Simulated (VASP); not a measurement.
Input of a VASP 6.6.1 run:

Contents of INCAR:

```
SYSTEM = HoN
ALGO = Normal ; EDIFF = 1E-6
ENCUT = 520 ; GGA = PE
ISIF = 2 ; ISMEAR = -1
ISPIN = 2 ; LASPH = .TRUE.
LCHARG = .FALSE. ; LMAXMIX = 6
LORBIT = 11 ; LREAL = .FALSE.
LWAVE = .FALSE. ; MAGMOM = 5.5 0
NBANDS = 24 ; NELM = 150
PREC = Accurate ; SIGMA = 0.05
```

Contents of KPOINTS:

```
k-points
0
G
  9 9 9
  0 0 0
```

POSCAR

```
HoN
1.0
    0.0000000000      2.4350000000      2.4350000000
    2.4350000000      0.0000000000      2.4350000000
    2.4350000000      2.4350000000      0.0000000000
Ho N
1 1
Direct
    0.0000000000      0.0000000000      0.0000000000
    0.5000000000      0.5000000000      0.5000000000
```

Potentials or basis: VASP PAW PBE potentials, release 64 (Ho, N).

Run with:

```console
$ cat potpaw_PBE.64/Ho/POTCAR potpaw_PBE.64/N/POTCAR > POTCAR
$ mpirun -np 1 vasp_std > vasp.out
```

Question: Predict the band gap on the k mesh.

Answer: None (metal or under the smearing width).

Question: Estimate the pressure.

Answer: 1.1 GPa.

Question: Estimate the net moment.

Answer: 4.00 μB per cell.

Question: What does it give for the site moments?

Answer: Ho +3.84; N +0.03 μB.

Caveat: the magnetic or orbital state may not be the lowest; spin-orbit coupling is left out, which moves the levels of the heavy elements; without U or exact exchange the f levels are misplaced, which can shift volumes. With open d or f shells a metallic result of PBE can be an artefact of self-interaction; +U or a hybrid may open a gap.

The PBE single point behind this (2 atoms in its input) took 9.6 min of wall time on one MPI rank of Intel Xeon Platinum 8259CL (Skylake/Cascade Lake). The host was shared, so the time is rough.
